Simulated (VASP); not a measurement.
# Ba2Zn in VASP: relaxation of the atoms with PBE+D3

Aim: the relaxation of the atoms of Ba2Zn with PBE+D3.

Program: VASP 6.6.1. These are calculated values, not measurements. Logs are shortened: lines on timing, memory, paths and dates and some standing lists are left out, and cuts for length are marked.

## (1) The cell of the first run

The cell holds a slab with vacuum, 6 atoms: a = 4.151 Å, b = 4.151 Å, c = 26.454 Å, α = 90.00°, β = 90.00°, γ = 90.00°.

## (2) Relaxation of the atoms, PBE+D3 (the (0 0 1) slab of Ba2Zn, cut from the database cell, not relaxed)

INCAR reads:

```
SYSTEM = Ba2Zn
PREC = Accurate
ENCUT = 520
EDIFF = 1E-6
ISMEAR = 0
SIGMA = 0.05
LREAL = .False.
LASPH = .True.
NELM = 80
ALGO = Normal
ISIF = 2
LWAVE = .False.
LCHARG = .False.
LDIPOL = .True.
IDIPOL = 3
DIPOL = 0.5 0.5 0.500
GGA = PE
IVDW = 11
IBRION = 2
NSW = 40
EDIFFG = -0.01
```

KPOINTS reads:

```
Automatic mesh
0
Gamma
  7 7 1
  0 0 0
```

POSCAR reads:

```
Ba2Zn
1.0
    4.1508984700      0.0000000000      0.0000000000
    0.0000000000      4.1508984700      0.0000000000
    0.0000000000      0.0000000000     26.4540177685
Ba Zn
4 2
Selective dynamics
Direct
    0.0000000000      0.0000000000      0.2835108098  F F F
    0.0000000000      0.0000000000      0.4285888249  F F F
    0.5000000000      0.5000000000      0.5714111751  T T T
    0.5000000000      0.5000000000      0.7164891902  T T T
    0.5000000000      0.5000000000      0.3560498173  F F F
    0.0000000000      0.0000000000      0.6439501827  T T T
```

Potentials or basis: VASP PAW PBE potentials, release 64 (Ba_sv, Zn).

Started as:

```bash
$ cat potpaw_PBE.64/Ba_sv/POTCAR potpaw_PBE.64/Zn/POTCAR > POTCAR
$ mpirun -np 1 vasp_std > vasp.out
```

OUTCAR:

```text
SYSTEM = Ba2Zn
   PREC = Accurate
   ENCUT = 520
   EDIFF = 1E-6
   ISMEAR = 0
   LREAL = .False.
   LASPH = .True.
   NELM = 80
   ISIF = 2
   GGA = PE
   IVDW = 11
   IBRION = 2
   NSW = 40
   EDIFFG = -0.01
 IVDW          = 11

 ion  position               nearest neighbor table
   1  0.000  0.000  0.284-   5 3.51   5 3.51   5 3.51   5 3.51   2 3.84
   2  0.000  0.000  0.429-   5 3.51   5 3.51   5 3.51   5 3.51   1 3.84
   3  0.500  0.500  0.571-   6 3.51   6 3.51   6 3.51   6 3.51   4 3.84
   4  0.500  0.500  0.716-   6 3.51   6 3.51   6 3.51   6 3.51   3 3.84
   5  0.500  0.500  0.356-   1 3.51   1 3.51   1 3.51   1 3.51   2 3.51   2 3.51   2 3.51   2 3.51

   6  0.000  0.000  0.644-   4 3.51   4 3.51   4 3.51   4 3.51   3 3.51   3 3.51   3 3.51   3 3.51

  LATTYP: Found a simple tetragonal cell.
 ALAT       =     4.1508984700
 C/A-ratio  =     6.3730823482

  Lattice vectors:

 A1 = (   4.1508984700,   0.0000000000,   0.0000000000)
 A2 = (   0.0000000000,   4.1508984700,   0.0000000000)
 A3 = (   0.0000000000,   0.0000000000,  26.4540177685)

Analysis of symmetry for initial positions (statically):
=====================================================================
 Subroutine PRICEL returns:
 Original cell was already a primitive cell.

 Routine SETGRP: Setting up the symmetry group for a
 simple tetragonal supercell.

 Subroutine GETGRP returns: Found 16 space group operations
 (whereof  8 operations were pure point group operations)
 out of a pool of 16 trial point group operations.

The static configuration has the point symmetry C_4v.
 The point group associated with its full space group is D_4h.

Analysis of symmetry for dynamics (positions and initial velocities):
=====================================================================
 Subroutine PRICEL returns:
 Original cell was already a primitive cell.

 Routine SETGRP: Setting up the symmetry group for a
 simple tetragonal supercell.

 Subroutine GETGRP returns: Found 16 space group operations
 (whereof  8 operations were pure point group operations)
 out of a pool of 16 trial point group operations.

The dynamic configuration has the point symmetry C_4v.
 The point group associated with its full space group is D_4h.

Analysis of constrained symmetry for selective dynamics:
=====================================================================
 Subroutine PRICEL returns:
 Original cell was already a primitive cell.

 Routine SETGRP: Setting up the symmetry group for a
 simple tetragonal supercell.

 Subroutine GETGRP returns: Found  8 space group operations
 (whereof  8 operations were pure point group operations)
 out of a pool of 16 trial point group operations.

The constrained configuration has the point symmetry C_4v.

 Subroutine INISYM returns: Found  8 space group operations
 (whereof  8 operations are pure point group operations),
 and found     1 'primitive' translations

----------------------------------------------------------------------------------------

                                     Primitive cell

  volume of cell :     455.8016

  direct lattice vectors                    reciprocal lattice vectors
     4.150898470  0.000000000  0.000000000     0.240911698  0.000000000  0.000000000
     0.000000000  4.150898470  0.000000000     0.000000000  0.240911698  0.000000000
     0.000000000  0.000000000 26.454017769     0.000000000  0.000000000  0.037801441

  length of vectors
     4.150898470  4.150898470 26.454017769     0.240911698  0.240911698  0.037801441

  position of ions in fractional coordinates (direct lattice)
     0.000000000  0.000000000  0.283510810
     0.000000000  0.000000000  0.428588825
     0.500000000  0.500000000  0.571411175
     0.500000000  0.500000000  0.716489190
     0.500000000  0.500000000  0.356049817
     0.000000000  0.000000000  0.643950183

  ion indices of the primitive-cell ions
   primitive index   ion index
                 1           1
                 2           2
                 3           3
                 4           4
                 5           5
                 6           6

----------------------------------------------------------------------------------------

 KPOINTS: Automatic mesh

Automatic generation of k-mesh.
 Grid dimensions read from file:
 generate k-points for:    7    7    1

 Generating k-lattice:

  Cartesian coordinates                     Fractional coordinates (reciprocal lattice)
     0.034415957  0.000000000  0.000000000     0.142857143  0.000000000  0.000000000
     0.000000000  0.034415957  0.000000000     0.000000000  0.142857143  0.000000000
     0.000000000  0.000000000  0.037801441     0.000000000  0.000000000  1.000000000

  Length of vectors
     0.034415957  0.034415957  0.037801441

  Shift w.r.t. Gamma in fractional coordinates (k-lattice)
     0.000000000  0.000000000  0.000000000

 Subroutine IBZKPT returns following result:
 ===========================================

 Found     10 irreducible k-points:

 Following reciprocal coordinates:
            Coordinates               Weight
  0.000000  0.000000  0.000000      1.000000
  0.142857  0.000000  0.000000      4.000000
  0.285714  0.000000  0.000000      4.000000
  0.428571  0.000000  0.000000      4.000000
  0.142857  0.142857  0.000000      4.000000
  0.285714  0.142857  0.000000      8.000000
  0.428571  0.142857  0.000000      8.000000
  0.285714  0.285714  0.000000      4.000000
  0.428571  0.285714  0.000000      8.000000
  0.428571  0.428571  0.000000      4.000000
   k-points           NKPTS =     10   k-points in BZ     NKDIM =     10   number of bands    NBANDS=     38
   number of dos      NEDOS =    301   number of ions     NIONS =      6
   total plane-waves  NPLWV = 204800
   dimension x,y,z NGX =    32 NGY =   32 NGZ =  200
   dimension x,y,z NGXF=    64 NGYF=   64 NGZF=  400
   ions per type =               4   2
   NGX,Y,Z   is equivalent  to a cutoff of  12.82, 12.82, 12.57 a.u.
   NGXF,Y,Z  is equivalent  to a cutoff of  25.63, 25.63, 25.14 a.u.
 SYSTEM =  Ba2Zn
   PREC   = accura    normal or accurate (medium, high low for compatibility)
   ISTART =      0    job   : 0-new  1-cont  2-samecut
   ICHARG =      2    charge: 1-file 2-atom 10-const
   ISPIN  =      1    spin polarized calculation?
   LNONCOLLINEAR =      F non collinear calculations
   LSORBIT =      F    spin-orbit coupling
   LASPH  =      T    aspherical Exc in radial PAW
   ENCUT  =  520.0 eV  38.22 Ry    6.18 a.u.   7.72  7.72 49.19*2*pi/ulx,y,z
   NELM   =     80;   NELMIN=  2; NELMDL= -5     # of ELM steps
   EDIFF  = 0.1E-05   stopping-criterion for ELM
   LREAL  =      F    real-space projection
   EDIFFG = -.1E-01   stopping-criterion for IOM
   NSW    =     40    number of steps for IOM
   IBRION =      2    ionic relax: 0-MD 1-quasi-New 2-CG
   NFREE  =      1    steps in history (QN), initial steepest desc. (CG)
   ISIF   =      2    stress and relaxation
   ISYM   =      2    0-nonsym 1-usesym 2-fastsym
   POTIM  = 0.5000    time-step for ionic-motion
   TEBEG  =    0.0;   TEEND  =   0.0 temperature during run
   PSTRESS=    0.0 pullay stress
   NELECT =      64.0000    total number of electrons
   NUPDOWN=      -1.0000    fix difference up-down
   EMIN   =  10.00;   EMAX   =-10.00  energy-range for DOS
   EFERMI =   0.00;   METHOD = LEGACY
   ISMEAR =     0;   SIGMA  =   0.05  broadening in eV -4-tet -1-fermi 0-gaus
   EFERMI_NEDOS =   21; number of points for ismear=-14 and -15
   IALGO  =     38    algorithm
   IMIX   =      4    mixing-type and parameters
     AMIX     =   0.40;   BMIX     =  1.00
     AMIX_MAG =   1.60;   BMIX_MAG =  1.00
  volume/ion in A,a.u.               =      75.97       512.65
  Fermi-wavevector in a.u.,A,eV,Ry     =   0.850895  1.607959  9.850932  0.724023
  Thomas-Fermi vector in A             =   1.966944
   LORBIT       =      0    0 simple, 1 ext, 2 COOP (PROOUT), +10 PAW based schemes
   GGA     = PE    functional components
   LHFCALC =     F    Hartree Fock is set to
   AEXX    =    0.0000 exact exchange contribution
   IVDW    =    11    specifies the selected vdW correction
   LEPSILON=     F    determine dielectric tensor
   LRPA    =     F    only Hartree local field effects (RPA)
 conjugate gradient relaxation of ions
 non-spin polarized calculation
 Gauss-broadening in eV      SIGMA  =   0.05
  energy-cutoff  :      520.00
  volume of cell :      455.80
 maximum number of plane-waves:     12306
 NGX is ok and might be reduce to    32
   NGX = 15   NGY = 15   NGZ = 99

--------------------------------------- Ionic step        1  -------------------------------------------

 number of electron      63.9999959 magnetization

 Free energy of the ion-electron system (eV)
  ---------------------------------------------------
  ext. energy  EPLUGINS =         0.00000000
  ---------------------------------------------------
  free energy    TOTEN  =       -10.12501539 eV

  energy without entropy =      -10.11456121  energy(sigma->0) =      -10.11978830

------------------------ aborting loop because EDIFF is reached ----------------------------------------

 Edisp (eV)   -0.74949

 E8    (eV) :    -0.5009

  FORCE on cell =-STRESS in cart. coord.  units (eV):
  Direction    XX          YY          ZZ          XY          YZ          ZX
  --------------------------------------------------------------------------------------
  -------------------------------------------------------------------------------------
  Total      -0.85356    -0.85356    -0.26390     0.00000     0.00000    -0.00000
  in kB      -3.00034    -3.00034    -0.92762     0.00000     0.00000    -0.00000
  external pressure =       -2.31 kB  Pullay stress =        0.00 kB
[... 109 lines left out ...]
  FREE ENERGIE OF THE ION-ELECTRON SYSTEM (eV)
  ---------------------------------------------------
  free  energy   TOTEN  =       -10.8759052744 eV

  energy  without entropy=      -10.8650634009  energy(sigma->0) =      -10.87048434

[... ionic steps 4 to 11 ...]

--------------------------------------- Ionic step       12  -------------------------------------------

 number of electron      63.9999968 magnetization

------------------------ aborting loop because EDIFF is reached ----------------------------------------

 Edisp (eV)   -0.75661

 E8    (eV) :    -0.5048
[... 73 lines left out ...]
  FREE ENERGIE OF THE ION-ELECTRON SYSTEM (eV)
  ---------------------------------------------------
  free  energy   TOTEN  =       -10.8788472030 eV

  energy  without entropy=      -10.8668885269  energy(sigma->0) =      -10.87286786

 dipolmoment           0.000000      0.000000      0.007906 electrons x Angstroem

--------------------------------------- Ionic step       14  -------------------------------------------

 number of electron      63.9999967 magnetization

 dipolmoment           0.000000      0.000000     -0.000373 electrons x Angstroem

 Free energy of the ion-electron system (eV)
  ---------------------------------------------------
  ext. energy  EPLUGINS =         0.00000000
  ---------------------------------------------------
  free energy    TOTEN  =       -10.12249062 eV

  energy without entropy =      -10.11061883  energy(sigma->0) =      -10.11655473

 E-fermi :   0.0913     XC(G=0):  -5.2326

 val. band max:        0.0886603135   @ k =   0.4286   0.1429   0.0000
 cond. band min:       0.0981819625   @ k =   0.2857   0.2857   0.0000
 fundamental gap:      0.0095216491
 Fermi energy:         0.0913289130

 k-point     1 :       0.0000    0.0000    0.0000
  band No.  band energies     occupation
      1     -28.7690      2.00000
      2     -28.7519      2.00000
      3     -28.4575      2.00000
      4     -28.4371      2.00000
      5     -14.2204      2.00000
      6     -14.1872      2.00000
[... 399 lines left out ...]
     37       1.5063      0.00000
     38       1.5230      0.00000

------------------------ aborting loop because EDIFF is reached ----------------------------------------

 vacuum level on the upper side and lower side of the slab       (xc-potential included)        -0.383        -0.389

 Edisp (eV)   -0.75676

 E8    (eV) :    -0.5050

  FORCE on cell =-STRESS in cart. coord.  units (eV):
  Direction    XX          YY          ZZ          XY          YZ          ZX
  --------------------------------------------------------------------------------------
  -------------------------------------------------------------------------------------
  Total      -0.77009    -0.77009    -0.05326     0.00000     0.00000     0.00000
  in kB      -2.70691    -2.70691    -0.18723     0.00000     0.00000     0.00000
  external pressure =       -1.87 kB  Pullay stress =        0.00 kB
[... 21 lines left out ...]
  FREE ENERGIE OF THE ION-ELECTRON SYSTEM (eV)
  ---------------------------------------------------
  free  energy   TOTEN  =       -10.8792487683 eV

  energy  without entropy=      -10.8673769832  energy(sigma->0) =      -10.87331288

 reached required accuracy - stopping structural energy minimisation

 vacuum level on the upper side and lower side of the slab         2.257         2.251
```

Wall time 22 min (1 thread of Intel Xeon Platinum 8559C (Emerald Rapids), shared host); peak memory 0.6 GiB.

Results:

```
Free energy                : -10.8792 eV
Energy gained by relaxing  : 0.8 meV/atom
Ionic steps                : 14
Band gap on the k mesh     : none (metal or under the smearing width)
Dispersion energy per atom : -0.126 eV
```

The path:
```csv
step,energy change (eV),largest force (eV/Å),pressure (GPa)
1,0.0000,0.0821,-0.23
2,-0.0004,0.0800,-0.23
3,-0.0014,0.0734,-0.23
4,-0.0017,0.0618,-0.24
5,-0.0018,0.0667,-0.24
6,-0.0019,0.0653,-0.24
7,-0.0021,0.0629,-0.23
8,-0.0026,0.0594,-0.23
9,-0.0034,0.0506,-0.22
10,-0.0044,0.0444,-0.20
11,-0.0041,0.0428,-0.16
12,-0.0047,0.0441,-0.18
13,-0.0043,0.0456,-0.20
14,-0.0047,0.0443,-0.19
```

Final structure:
```yaml
crystal:
  lattice:
    - [4.15090, 0.00000, 0.00000]
    - [0.00000, 4.15090, 0.00000]
    - [0.00000, 0.00000, 26.45402]
  atoms:
    - { symbol: Ba, position: [0.00000, 0.00000, 0.28351] }
    - { symbol: Ba, position: [0.00000, 0.00000, 0.42859] }
    - { symbol: Ba, position: [0.50000, 0.50000, 0.56628] }
    - { symbol: Ba, position: [0.50000, 0.50000, 0.71124] }
    - { symbol: Zn, position: [0.50000, 0.50000, 0.35605] }
    - { symbol: Zn, position: [0.00000, 0.00000, 0.63971] }
```

Levels at points of the mesh, in eV from the Fermi level:
| k point | band 29 | band 30 | band 31 | band 32 | band 33 | band 34 |
| --- | --- | --- | --- | --- | --- | --- |
| (0.00, 0.00, 0.00) | -1.95 | -1.55 | -0.20 | 0.19 | 0.36 | 0.49 |
